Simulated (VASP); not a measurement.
# BePd (P4/mmm) in VASP: a series of runs

Runs on BePd. Level: r2SCAN. Tasks: single point.

Everything below comes from runs of VASP 6.6.1. Logs are shortened: lines on timing, memory, paths and dates and some standing lists are left out, and cuts for length are marked.

### Step 1. The cell of the first run

Symmetry: P4/mmm, No. 123, tetragonal system. The conventional cell has a = 2.813 Å, b = 2.813 Å, c = 2.897 Å, α = 90.00°, β = 90.00°, γ = 90.00°. Be (site symmetry 4/mmm) has 8 Pd at 2.46 Å and 6 Be at 2.81 to 2.90 Å within 3.2 Å. Pd (site symmetry 4/mmm) has 8 Be at 2.46 Å and 6 Pd at 2.81 to 2.90 Å within 3.2 Å.

### Step 2. Single point, r2SCAN (strain +0.000 along x and y, +0.030 along z)

The input, POSCAR:

```
BePd
1.0
    2.8130000000      0.0000000000      0.0000000000
    0.0000000000      2.8130000000      0.0000000000
    0.0000000000      0.0000000000      2.8973900000
Be Pd
1 1
Direct
    0.0000000000      0.0000000000      0.0000000000
    0.5000000000      0.5000000000      0.5000000000
```

The input, INCAR.step1:

```
  PREC = Accurate
  ENCUT = 520
  ISMEAR = 0
  SIGMA = 0.15
  LREAL = F
  LASPH = T
  NELM = 100
  NBANDS = 13
  GGA = PE
  ALGO = Normal
  EDIFF = 1E-4
  LWAVE = T
  LCHARG = F
```

The input, INCAR.step2:

```
  PREC = Accurate
  ENCUT = 520
  EDIFF = 1E-6
  ISMEAR = 0
  SIGMA = 0.15
  LREAL = F
  LASPH = T
  NELM = 100
  ALGO = Normal
  ISIF = 2
  LWAVE = F
  LCHARG = F
  METAGGA = R2SCAN
  LMIXTAU = T
  NBANDS = 13
  ISTART = 1
```

The input, KPOINTS:

```
Automatic mesh
0
Gamma
  16 16 16
```

Potentials or basis: VASP PAW PBE potentials, release 64 (Be, Pd).

On the command line:

```console
cat potpaw_PBE.64/Be/POTCAR potpaw_PBE.64/Pd/POTCAR > POTCAR
cp INCAR.step1 INCAR
mpirun -np 1 vasp_std > vasp.out
cp INCAR.step2 INCAR
mpirun -np 1 vasp_std > vasp.out
```

OUTCAR:

```text
PREC = Accurate
   ENCUT = 520
   EDIFF = 1E-6
   ISMEAR = 0
   LREAL = F
   LASPH = T
   NELM = 100
   ISIF = 2
   METAGGA = R2SCAN
   ISTART = 1

 ion  position               nearest neighbor table
   1  0.000  0.000  0.000-   2 2.46   2 2.46   2 2.46   2 2.46   2 2.46   2 2.46   2 2.46   2 2.46

   2  0.500  0.500  0.500-   1 2.46   1 2.46   1 2.46   1 2.46   1 2.46   1 2.46   1 2.46   1 2.46

  LATTYP: Found a simple tetragonal cell.
 ALAT       =     2.8130000000
 C/A-ratio  =     1.0300000000

  Lattice vectors:

 A1 = (   2.8130000000,   0.0000000000,   0.0000000000)
 A2 = (   0.0000000000,   2.8130000000,   0.0000000000)
 A3 = (   0.0000000000,   0.0000000000,   2.8973900000)

Analysis of symmetry for initial positions (statically):
=====================================================================
 Subroutine PRICEL returns:
 Original cell was already a primitive cell.

 Routine SETGRP: Setting up the symmetry group for a
 simple tetragonal supercell.

 Subroutine GETGRP returns: Found 16 space group operations
 (whereof 16 operations were pure point group operations)
 out of a pool of 16 trial point group operations.

The static configuration has the point symmetry D_4h.

Analysis of symmetry for dynamics (positions and initial velocities):
=====================================================================
 Subroutine PRICEL returns:
 Original cell was already a primitive cell.

 Routine SETGRP: Setting up the symmetry group for a
 simple tetragonal supercell.

 Subroutine GETGRP returns: Found 16 space group operations
 (whereof 16 operations were pure point group operations)
 out of a pool of 16 trial point group operations.

The dynamic configuration has the point symmetry D_4h.

 Subroutine INISYM returns: Found 16 space group operations
 (whereof 16 operations are pure point group operations),
 and found     1 'primitive' translations

----------------------------------------------------------------------------------------

                                     Primitive cell

  volume of cell :      22.9270

  direct lattice vectors                    reciprocal lattice vectors
     2.813000000  0.000000000  0.000000000     0.355492357  0.000000000  0.000000000
     0.000000000  2.813000000  0.000000000     0.000000000  0.355492357  0.000000000
     0.000000000  0.000000000  2.897390000     0.000000000  0.000000000  0.345138211

  length of vectors
     2.813000000  2.813000000  2.897390000     0.355492357  0.355492357  0.345138211

  position of ions in fractional coordinates (direct lattice)
     0.000000000  0.000000000  0.000000000
     0.500000000  0.500000000  0.500000000

  ion indices of the primitive-cell ions
   primitive index   ion index
                 1           1
                 2           2

----------------------------------------------------------------------------------------

 KPOINTS: Automatic mesh

Automatic generation of k-mesh.
 Grid dimensions read from file:
 generate k-points for:   16   16   16

 Generating k-lattice:

  Cartesian coordinates                     Fractional coordinates (reciprocal lattice)
     0.022218272  0.000000000  0.000000000     0.062500000  0.000000000  0.000000000
     0.000000000  0.022218272  0.000000000     0.000000000  0.062500000  0.000000000
     0.000000000  0.000000000  0.021571138     0.000000000  0.000000000  0.062500000

  Length of vectors
     0.022218272  0.022218272  0.021571138

  Shift w.r.t. Gamma in fractional coordinates (k-lattice)
     0.000000000  0.000000000  0.000000000

 Subroutine IBZKPT returns following result:
 ===========================================

 Found    405 irreducible k-points:

 Following reciprocal coordinates:
            Coordinates               Weight
  0.000000  0.000000  0.000000      1.000000
  0.062500  0.000000  0.000000      4.000000
  0.125000  0.000000  0.000000      4.000000
  0.187500  0.000000  0.000000      4.000000
  0.250000  0.000000  0.000000      4.000000
  0.312500  0.000000  0.000000      4.000000
[... 16 lines left out ...]
  0.437500  0.125000  0.000000      8.000000
  0.500000  0.125000  0.000000      4.000000
 [... further k-points ...]
   k-points           NKPTS =    405   k-points in BZ     NKDIM =    405   number of bands    NBANDS=     13
   number of dos      NEDOS =    301   number of ions     NIONS =      2
   total plane-waves  NPLWV =  13824
   dimension x,y,z NGX =    24 NGY =   24 NGZ =   24
   dimension x,y,z NGXF=    48 NGYF=   48 NGZF=   48
   ions per type =               1   1
   NGX,Y,Z   is equivalent  to a cutoff of  14.18, 14.18, 13.77 a.u.
   NGXF,Y,Z  is equivalent  to a cutoff of  28.37, 28.37, 27.54 a.u.
 SYSTEM =  unknown system
   PREC   = accura    normal or accurate (medium, high low for compatibility)
   ISTART =      1    job   : 0-new  1-cont  2-samecut
   ICHARG =      0    charge: 1-file 2-atom 10-const
   ISPIN  =      1    spin polarized calculation?
   LNONCOLLINEAR =      F non collinear calculations
   LSORBIT =      F    spin-orbit coupling
   LASPH  =      T    aspherical Exc in radial PAW
   ENCUT  =  520.0 eV  38.22 Ry    6.18 a.u.   5.23  5.23  5.39*2*pi/ulx,y,z
   NELM   =    100;   NELMIN=  2; NELMDL=  0     # of ELM steps
   EDIFF  = 0.1E-05   stopping-criterion for ELM
   LREAL  =      F    real-space projection
   EDIFFG = 0.1E-04   stopping-criterion for IOM
   NSW    =      0    number of steps for IOM
   IBRION =     -1    ionic relax: 0-MD 1-quasi-New 2-CG
   NFREE  =      0    steps in history (QN), initial steepest desc. (CG)
   ISIF   =      2    stress and relaxation
   ISYM   =      2    0-nonsym 1-usesym 2-fastsym
   POTIM  = 0.5000    time-step for ionic-motion
   TEBEG  =    0.0;   TEEND  =   0.0 temperature during run
   PSTRESS=    0.0 pullay stress
   NELECT =      12.0000    total number of electrons
   NUPDOWN=      -1.0000    fix difference up-down
   EMIN   =  10.00;   EMAX   =-10.00  energy-range for DOS
   EFERMI =   0.00;   METHOD = LEGACY
   ISMEAR =     0;   SIGMA  =   0.15  broadening in eV -4-tet -1-fermi 0-gaus
   EFERMI_NEDOS =   21; number of points for ismear=-14 and -15
   IALGO  =     38    algorithm
   IMIX   =      4    mixing-type and parameters
     AMIX     =   0.40;   BMIX     =  1.00
     AMIX_MAG =   1.60;   BMIX_MAG =  1.00
  volume/ion in A,a.u.               =      11.46        77.36
  Fermi-wavevector in a.u.,A,eV,Ry     =   1.319329  2.493170 23.682695  1.740629
  Thomas-Fermi vector in A             =   2.449235
   LORBIT       =      0    0 simple, 1 ext, 2 COOP (PROOUT), +10 PAW based schemes
   METAGGA = R2SCAN    functional components
   LHFCALC =     F    Hartree Fock is set to
   AEXX    =    0.0000 exact exchange contribution
   IVDW    =     0    specifies the selected vdW correction
   LEPSILON=     F    determine dielectric tensor
   LRPA    =     F    only Hartree local field effects (RPA)
 non-spin polarized calculation
 Gauss-broadening in eV      SIGMA  =   0.15
  energy-cutoff  :      520.00
  volume of cell :       22.93
 maximum number of plane-waves:       636
 NGX is ok and might be reduce to    24
   NGX = 11   NGY = 11   NGZ = 11

 number of electron      12.0000000 magnetization

 Free energy of the ion-electron system (eV)
  ---------------------------------------------------
  ext. energy  EPLUGINS =         0.00000000
  ---------------------------------------------------
  free energy    TOTEN  =       -28.45433624 eV

  energy without entropy =      -28.44614730  energy(sigma->0) =      -28.45024177

 E-fermi :   9.3816     XC(G=0): -13.2824

 val. band max:        9.3815634745   @ k =   0.1875   0.0625   0.4375
 cond. band min:       9.3894656324   @ k =   0.2500   0.1875   0.5000
 fundamental gap:      0.0079021579
 Fermi energy:         9.3816255305

 k-point     1 :       0.0000    0.0000    0.0000
  band No.  band energies     occupation
      1      -0.6223      2.00000
      2       3.7415      2.00000
      3       3.8229      2.00000
      4       6.9517      2.00000
      5       6.9517      2.00000
      6       7.0694      2.00000
      7      14.6270      0.00000
      8      15.5486      0.00000
      9      15.5486      0.00000
     10      23.6969      0.00000
     11      24.0987      0.00000
     12      26.9665      0.00000
     13      30.4439      0.00000

 k-point     2 :       0.0625    0.0000    0.0000
  band No.  band energies     occupation
      1      -0.5423      2.00000
      2       3.7757      2.00000
      3       3.8500      2.00000
      4       6.8676      2.00000
      5       6.9575      2.00000
      6       6.9960      2.00000
      7      14.7840      0.00000
      8      15.1942      0.00000
      9      15.6921      0.00000
     10      23.6321      0.00000
     11      24.3715      0.00000
     12      27.0567      0.00000
     13      30.4448      0.00000

 k-point     3 :       0.1250    0.0000    0.0000
  band No.  band energies     occupation
      1      -0.3077      2.00000
      2       3.8549      2.00000
      3       3.9463      2.00000
      4       6.6411      2.00000
      5       6.7961      2.00000
      6       6.9741      2.00000
      7      14.3090      0.00000
      8      15.2298      0.00000
      9      16.1023      0.00000
     10      23.3532      0.00000
     11      24.9640      0.00000
     12      27.4494      0.00000
     13      30.4495      0.00000
[... 305 lines left out ...]
 k-point    23 :       0.4375    0.1250    0.0000
  band No.  band energies     occupation
      1       2.4528      2.00000
      2       4.0806      2.00000
      3       4.5157      2.00000
      4       5.3950      2.00000
      5       6.0708      2.00000
      6       6.8911      2.00000
      7       9.7155      0.00165
      8      18.3920      0.00000
      9      19.4932      0.00000
     10      22.0522      0.00000
     11      23.4181      0.00000
     12      25.0967      0.00000
     13      26.6742      0.00000

 k-point    24 :       0.5000    0.1250    0.0000
  band No.  band energies     occupation
      1       2.6770      2.00000
      2       3.9486      2.00000
      3       4.5348      2.00000
      4       5.3459      2.00000
      5       6.1448      2.00000
      6       6.8994      2.00000
      7       9.4873      0.31896
      8      18.6450      0.00000
      9      19.7877      0.00000
     10      22.0455      0.00000
     11      23.0147      0.00000
     12      24.7093      0.00000
     13      26.6448      0.00000

 [... further k-points ...]
[... 5 lines left out ...]
  --------------------------------------------------------------------------------------
  -------------------------------------------------------------------------------------
  Total       -0.6881535     -0.6881535     -0.6592267      0.0000000     -0.0000000      0.0000000
  in kB      -48.0894120    -48.0894120    -46.0679551      0.0000000     -0.0000000      0.0000000
  external PRESSURE =     -47.4155931 kB  Pullay stress =       0.0000000 kB

 VOLUME and BASIS-vectors are now :
 -----------------------------------------------------------------------------
  energy-cutoff  :      520.00
  volume of cell :       22.93
      direct lattice vectors                 reciprocal lattice vectors
     2.813000000  0.000000000  0.000000000     0.355492357  0.000000000  0.000000000
     0.000000000  2.813000000  0.000000000     0.000000000  0.355492357  0.000000000
     0.000000000  0.000000000  2.897390000     0.000000000  0.000000000  0.345138211

 POSITION                                       TOTAL-FORCE (eV/Angst)
 -----------------------------------------------------------------------------------
      0.00000      0.00000      0.00000         0.000000      0.000000      0.000000
      1.40650      1.40650      1.44870         0.000000      0.000000      0.000000
 -----------------------------------------------------------------------------------
    total drift:                                0.000000     -0.000000     -0.000000

  FREE ENERGIE OF THE ION-ELECTRON SYSTEM (eV)
  ---------------------------------------------------
  free  energy   TOTEN  =       -28.4543362427 eV

  energy  without entropy=      -28.4461472985  energy(sigma->0) =      -28.45024177
```

Run time: 93 s. Hardware: 1 thread of Intel Xeon 6975P-C (Granite Rapids), shared host; peak memory 0.25 GiB.

What came out:

```yaml
Free_energy: -28.4543 eV
Pressure: -4.7 GPa
Band_gap_on_the_k_mesh: zero (band 6 reaches 14.41 eV, above the bottom of band 7 at 7.99 eV)
```

Caveat: the cell differs from its parent crystal (strain +0.000 along x and y, +0.030 along z); the PAW data sets were made with another functional, which shifts forces and pressure a little.

### Step 3. Single point, r2SCAN (strain +0.030 along x and y, +0.015 along z)

The input, POSCAR:

```
BePd
1.0
    2.8973900000      0.0000000000      0.0000000000
    0.0000000000      2.8973900000      0.0000000000
    0.0000000000      0.0000000000      2.8551950000
Be Pd
1 1
Direct
    0.0000000000      0.0000000000      0.0000000000
    0.5000000000      0.5000000000      0.5000000000
```

The input, INCAR.step1:

```
SYSTEM = BePd
  PREC = Accurate
  ENCUT = 520
  ISMEAR = 0
  SIGMA = 0.15
  LREAL = .FALSE.
  LASPH = .TRUE.
  NELM = 80
  NBANDS = 13
  GGA = PE
  ALGO = Normal
  EDIFF = 1E-4
  LWAVE = .TRUE.
  LCHARG = .FALSE.
```

The input, INCAR.step2:

```
SYSTEM = BePd
  PREC = Accurate
  ENCUT = 520
  EDIFF = 1E-7
  ISMEAR = 0
  SIGMA = 0.15
  LREAL = .FALSE.
  LASPH = .TRUE.
  NELM = 80
  ALGO = Normal
  ISIF = 2
  LWAVE = .FALSE.
  LCHARG = .FALSE.
  METAGGA = R2SCAN
  LMIXTAU = .TRUE.
  NBANDS = 13
  ISTART = 1
```

The input, KPOINTS:

```
Automatic mesh
0
G
  16 16 16
  0 0 0
```

Potentials or basis: VASP PAW PBE potentials, release 64 (Be, Pd).

On the command line:

```console
cat potpaw_PBE.64/Be/POTCAR potpaw_PBE.64/Pd/POTCAR > POTCAR
cp INCAR.step1 INCAR
mpirun -np 1 vasp_std > vasp.out
cp INCAR.step2 INCAR
mpirun -np 1 vasp_std > vasp.out
```

Wall time 1.8 min (1 thread of Intel Xeon 6975P-C (Granite Rapids), shared host); peak memory 0.25 GiB.

Results (log left out):

```
Free energy            : -28.4005 eV
Pressure               : -11.4 GPa
Band gap on the k mesh : zero (band 6 reaches 13.64 eV, above the bottom of band 7 at 7.40 eV)
```

Stress tensor (GPa, compression positive):
```
-11.49   0.00   0.00
  0.00 -11.49   0.00
  0.00   0.00 -11.19
```

Levels at points of the mesh, in eV from the Fermi level:
| k point | band 2 | band 3 | band 4 | band 5 | band 6 | band 7 | band 8 | band 9 | band 10 | band 11 |
| --- | --- | --- | --- | --- | --- | --- | --- | --- | --- | --- |
| (0.00, 0.00, 0.00) | -5.30 | -5.26 | -2.34 | -2.28 | -2.28 | 5.63 | 5.63 | 6.08 | 14.13 | 14.27 |
| (0.50, 0.00, 0.00) | -4.83 | -4.82 | -3.75 | -3.63 | -2.16 | -0.14 | 10.47 | 10.72 | 11.82 | 14.70 |
| (0.50, 0.50, 0.00) | -4.68 | -3.17 | -3.17 | -1.74 | -1.74 | -1.36 | 5.22 | 5.65 | 9.60 | 16.54 |
| (0.00, 0.00, 0.50) | -4.76 | -4.66 | -3.78 | -3.78 | -2.20 | 0.08 | 10.54 | 10.54 | 11.75 | 14.80 |
| (0.50, 0.00, 0.50) | -4.57 | -3.30 | -3.24 | -1.68 | -1.61 | -1.29 | 5.43 | 5.79 | 9.31 | 16.20 |
| (0.50, 0.50, 0.50) | -6.14 | -6.09 | -1.29 | -1.21 | 4.83 | 5.76 | 5.76 | 5.77 | 6.58 | 6.75 |

Caveat: the cell differs from its parent crystal (strain +0.030 along x and y, +0.015 along z); the PAW data sets were made with another functional, which shifts forces and pressure a little.
